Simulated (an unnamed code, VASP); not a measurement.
# SnO2 (Cassiterite): VASP beside the unnamed code, part 2 of 2

Wanted: the spread between two codes on one cell, functional and k mesh. Of the first pair: The structure shown is the start of the unnamed-code relaxation below; VASP solves that cell, so the two are compared at the walk's first step.

VASP 6.6.1 and the unnamed code.

So far: The structure; the unnamed code: relaxation, r2SCAN; VASP: single point, r2SCAN, start cell, pair 1.

**3. VASP: single point, r2SCAN, start cell, pair 1 (continued)**

Level of this step: r2SCAN; plane waves and PAW (Sn_d, O) (VASP).

Numbers of over 12 decimals in the logs are rounded to 6 here.

Parts of OUTCAR (step 3):

```text
ion  position               nearest neighbor table
   1  0.000  0.000  0.000-   3 2.10   5 2.10   4 2.11   6 2.11   4 2.11   6 2.11
   2  0.500  0.500  0.500-   4 2.10   6 2.10   5 2.11   3 2.11   3 2.11   5 2.11
   3  0.306  0.306  0.000-   1 2.10   2 2.11   2 2.11
   4  0.194  0.806  0.500-   2 2.10   1 2.11   1 2.11
   5  0.694  0.694  0.000-   1 2.10   2 2.11   2 2.11
   6  0.806  0.194  0.500-   2 2.10   1 2.11   1 2.11

  LATTYP: Found a simple tetragonal cell.
 ALAT       =     4.8516060000
 C/A-ratio  =     0.6725187495

 Subroutine GETGRP returns: Found 16 space group operations
 (whereof  8 operations were pure point group operations)

The static configuration has the point symmetry D_2h.
 The point group associated with its full space group is D_4h.

 Found     50 irreducible k-points:

   k-points           NKPTS =     50   k-points in BZ     NKDIM =     50   number of bands    NBANDS=     32

   dimension x,y,z NGX =    40 NGY =   40 NGZ =   28
   dimension x,y,z NGXF=    80 NGYF=   80 NGZF=   56

   ENCUT  =  580.0 eV  42.63 Ry    6.53 a.u.   9.53  9.53  6.41*2*pi/ulx,y,z

   NELECT =      52.0000    total number of electrons

 k-points in reciprocal lattice and weights: Automatic mesh
   0.00000000  0.00000000  0.00000000       0.003
   0.16666667  0.00000000  0.00000000       0.014
   0.33333333  0.00000000  0.00000000       0.014
   0.50000000  0.00000000  0.00000000       0.007
   0.16666667  0.16666667  0.00000000       0.014
   0.33333333  0.16666667  0.00000000       0.028
   0.50000000  0.16666667  0.00000000       0.014
   0.33333333  0.33333333  0.00000000       0.014
   0.50000000  0.33333333  0.00000000       0.014
[...]
0.50000000  0.33333333  0.50000000       0.014
   0.50000000  0.50000000  0.50000000       0.003

 average (electrostatic) potential at core
       1-106.0162       2-106.0162       3 -72.3496       4 -72.3496       5 -72.3496
       6 -72.3496

 E-fermi :   5.4724

 k-point     1 :       0.0000    0.0000    0.0000
  band No.  band energies     occupation
    ...
     22       3.6709      2.00000
     23       3.6709      2.00000
     24       4.1847      2.00000
     25       4.1847      2.00000
     26       4.9105      2.00000
     27       6.0343      0.00000
     28      11.1635      0.00000
     29      11.6180      0.00000
     30      11.6180      0.00000
     31      15.7226      0.00000
    ...

 k-point     2 :       0.1667    0.0000    0.0000
  band No.  band energies     occupation
    ...
     22       3.6562      2.00000
     23       3.6801      2.00000
     24       3.7026      2.00000
     25       4.2008      2.00000
     26       4.7848      2.00000
     27       6.7392      0.00000
     28      10.9100      0.00000
     29      11.7412      0.00000
     30      11.8512      0.00000
     31      15.9304      0.00000
    ...

 k-point     3 :       0.3333    0.0000    0.0000
  band No.  band energies     occupation
    ...
     22       3.3002      2.00000
     23       3.7033      2.00000
     24       3.7326      2.00000
     25       4.2444      2.00000
     26       4.5098      2.00000
     27       8.0094      0.00000
     28      10.2871      0.00000
     29      12.0802      0.00000
     30      12.2258      0.00000
     31      16.1291      0.00000
    ...

  Total       -4.4266982     -4.4266982     -5.6680218     -0.0000000      0.0000000      0.0000000
  in kB      -92.3484329    -92.3484329   -118.2445472     -0.0000000      0.0000000      0.0000000
  external PRESSURE =    -100.9804710 kB  Pullay stress =       0.0000000 kB

  energy-cutoff  :      580.00
  volume of cell :       76.80
      direct lattice vectors                 reciprocal lattice vectors
     4.851606000  0.000000000  0.000000000     0.206117315  0.000000000  0.000000000
     0.000000000  4.851606000  0.000000000     0.000000000  0.206117315  0.000000000
     0.000000000  0.000000000  3.262796000     0.000000000  0.000000000  0.306485603

 POSITION                                       TOTAL-FORCE (eV/Angst)
 -----------------------------------------------------------------------------------
      0.00000      0.00000      0.00000         0.000000      0.000000      0.000000
      2.42580      2.42580      1.63140         0.000000      0.000000      0.000000
      1.48413      1.48413      0.00000         0.116870      0.116870      0.000000
      0.94168      3.90993      1.63140        -0.116870      0.116870      0.000000
      3.36748      3.36748      0.00000        -0.116870     -0.116870      0.000000
      3.90993      0.94168      1.63140         0.116870     -0.116870      0.000000
 -----------------------------------------------------------------------------------
    total drift:                                0.000000     -0.000000     -0.000000

  FREE ENERGIE OF THE ION-ELECTRON SYSTEM (eV)
  ---------------------------------------------------
  free  energy   TOTEN  =       -84.5202116729 eV

  energy  without entropy=      -84.5202116729  energy(sigma->0) =      -84.52021167

 total charge
# of ion       s       p       d       tot
------------------------------------------
    1        0.831   1.024  10.319  12.174
    2        0.831   1.024  10.319  12.174
    3        1.559   3.499   0.000   5.058
    4        1.559   3.499   0.000   5.058
    5        1.559   3.499   0.000   5.058
    6        1.559   3.499   0.000   5.058
--------------------------------------------------
tot          7.899  16.043  20.637  44.579

[... 3 further parts left out ...]
```

The PAW data sets were made with PBE, which is usual practice but a small mismatch for other functionals.

**4. Differences**

Known differences besides the potentials themselves: VASP keeps PBE cores, the unnamed code makes them for the functional; the cutoff is 600 eV in the unnamed code and 580 eV in VASP. Total energies have different zeros and are not compared.

Forces (eV/Å; atoms numbered as in POSCAR):

```csv
atom,"unnamed code x, y, z","VASP x, y, z"
Sn1,"0.000, 0.000, 0.000","0.000, 0.000, 0.000"
Sn2,"0.000, 0.000, 0.000","0.000, 0.000, 0.000"
O3,"0.134, 0.134, 0.000","0.117, 0.117, 0.000"
O4,"-0.134, 0.134, 0.000","-0.117, 0.117, 0.000"
O5,"-0.134, -0.134, 0.000","-0.117, -0.117, 0.000"
O6,"0.134, -0.134, 0.000","0.117, -0.117, 0.000"
```

The forces differ by 12 meV/Å r.m.s., which is 14.8 % of the r.m.s. force of 0.078 eV/Å (both taken over all components).

**5. The unnamed code: relaxation, r2SCAN**

This run makes the geometry at which the two programs are then compared.

The structure compared here is the end of the unnamed-code relaxation.

This is the run of step 2 again, met here at its other cell.

**6. VASP: single point, r2SCAN, cell relaxed in part, pair 2**

The same cell, functional, mesh and smearing now go to VASP, with its own data sets.

Input file INCAR:

```
SYSTEM = SnO2
PREC = Accurate
ENCUT = 660
EDIFF = 1E-06
NELM = 120
ISMEAR = 0
SIGMA = 0.02
LREAL = .FALSE.
ALGO = Normal
METAGGA = R2SCAN
LASPH = .TRUE.
NBANDS = 32
LORBIT = 11
LWAVE = .FALSE.
LCHARG = .FALSE.
ISIF = 2
GGA_COMPAT = .FALSE.
EFERMI = MIDGAP
LMIXTAU = .TRUE.
KPAR = 2
```

Input file POSCAR:

```
SnO2
1.0
    4.8764401925      0.0000000000      0.0000000000
    0.0000000000      4.8764401925      0.0000000000
    0.0000000000      0.0000000000      3.2296478009
Sn O
2 4
Direct
    0.0000000000      0.0000000000      0.0000000000
    0.5000000000      0.5000000000      0.5000000000
    0.3074035914      0.3074035914      0.0000000000
    0.1925964086      0.8074035914      0.5000000000
    0.6925964086      0.6925964086      0.0000000000
    0.8074035914      0.1925964086      0.5000000000
```

Input file KPOINTS:

```
Automatic mesh
0
Gamma
6 6 8
0 0 0
```

The projector-augmented-wave data sets are Sn_d and O (PBE family, release 64).

On the command line:

```sh
mpirun -np 2 vasp_std
```

The log of the run:

```text
[banner, memory and clock lines left out]
running    2 mpi-ranks, on    1 nodes
[...]
[... a notice as in an earlier step ...]

 LDA part: xc-table for (None), standard interpolation
 POSCAR, INCAR and KPOINTS ok, starting setup
[...]
entering main loop
       N       E                     dE             d eps       ncg     rms          rms(c)
DAV:   1     0.657349682999E+03    0.65735E+03   -0.30585E+04  3488   0.292E+03
DAV:   2     0.145731420745E+02   -0.64278E+03   -0.61708E+03  3472   0.758E+02
DAV:   3    -0.967510820667E+02   -0.11132E+03   -0.10917E+03  3632   0.245E+02
DAV:   4    -0.103131196362E+03   -0.63801E+01   -0.63379E+01  3872   0.633E+01
[...]
DAV:  19    -0.845407267463E+02    0.17642E-05   -0.34898E-06  3216   0.204E-02    0.506E-03
DAV:  20    -0.845407313265E+02   -0.45802E-05   -0.12736E-06  2696   0.107E-02    0.321E-03
DAV:  21    -0.845407319595E+02   -0.63300E-06   -0.38047E-07  2368   0.618E-03
   1 F= -.84540732E+02 E0= -.84540732E+02  d E =0.000000E+00
```

Parts of OUTCAR (step 6):

```text
  Total       -4.5361720     -4.5361720     -4.2348808      0.0000000      0.0000000      0.0000000
  in kB      -94.6322420    -94.6322420    -88.3467961      0.0000000      0.0000000      0.0000000
  external PRESSURE =     -92.5370933 kB  Pullay stress =       0.0000000 kB

 POSITION                                       TOTAL-FORCE (eV/Angst)
 -----------------------------------------------------------------------------------
      0.00000      0.00000      0.00000        -0.000000      0.000000      0.000000
      2.43822      2.43822      1.61482        -0.000000      0.000000      0.000000
      1.49904      1.49904      0.00000        -0.028808     -0.028808      0.000000
      0.93918      3.93726      1.61482         0.028808     -0.028808      0.000000
      3.37740      3.37740      0.00000         0.028808      0.028808     -0.000000
      3.93726      0.93918      1.61482        -0.028808      0.028808      0.000000
 -----------------------------------------------------------------------------------
    total drift:                                0.000000     -0.000000     -0.000000

  FREE ENERGIE OF THE ION-ELECTRON SYSTEM (eV)
  ---------------------------------------------------
  free  energy   TOTEN  =       -84.5407319595 eV

  energy  without entropy=      -84.5407319595  energy(sigma->0) =      -84.54073196

[... 1 part as in an earlier step ...]

[... 2 further parts left out ...]
[key lines of the parts left out:]
E-fermi :   5.5043
```

The run ends at a pressure of -9.25 GPa, with forces up to 0.041 eV/Å.

**7. Differences**

What differs besides the data sets and the points named for the pairs above, as far as they apply: the cutoff is 600 eV in the unnamed code and 660 eV in VASP; the unnamed code's pressure holds a Pulay correction, VASP's none. Total energies have different zeros and are not compared.

Both answers:

```csv
quantity,unnamed code,VASP,difference
pressure (GPa),-10.06,-9.25,-0.81
gap on the k mesh (eV),1.212,1.219,-0.007
```

The largest component of a force difference here is 29 meV/Å. A gap on the mesh is an upper bound, since the band edges may lie between its points.

**8. Outcome**

```yaml
r_m_s_force_difference_single_point_r2scan_start_cell_pair_1: 12 meV/Å
r_m_s_force_difference_single_point_r2scan_cell_relaxed_in_part_pair_2: 20 meV/Å
difference_in_pressure_single_point_r2scan_cell_relaxed_in_part_pair_2: -0.81 GPa
```

The r.m.s. force difference is 20 meV/Å (single point, r2SCAN, cell relaxed in part, pair 2), beyond the 12 meV/Å picked in this series as the mark of a large difference. What causes the difference of the single point, r2SCAN, cell relaxed in part, pair 2 pair stays open here. Such differences can come from data sets, numerical settings and the points named under the comparisons, not from the functional's error against experiment.

[Lines on the potential files, build, host, timing and source positions are cut from VASP's logs without a mark.]

[Logs are printed without paths, hosts, clocks, repeated set-up lines and the standing remarks that a program may print on its own settings, such as how far it seeks lower states.]

[Hosts, paths, dates, database ids (printed as entryN), source tags and the programs' standing remarks are cut or masked in the printed files.]

[VASP runs that did not converge can be left out without a line of their own.]
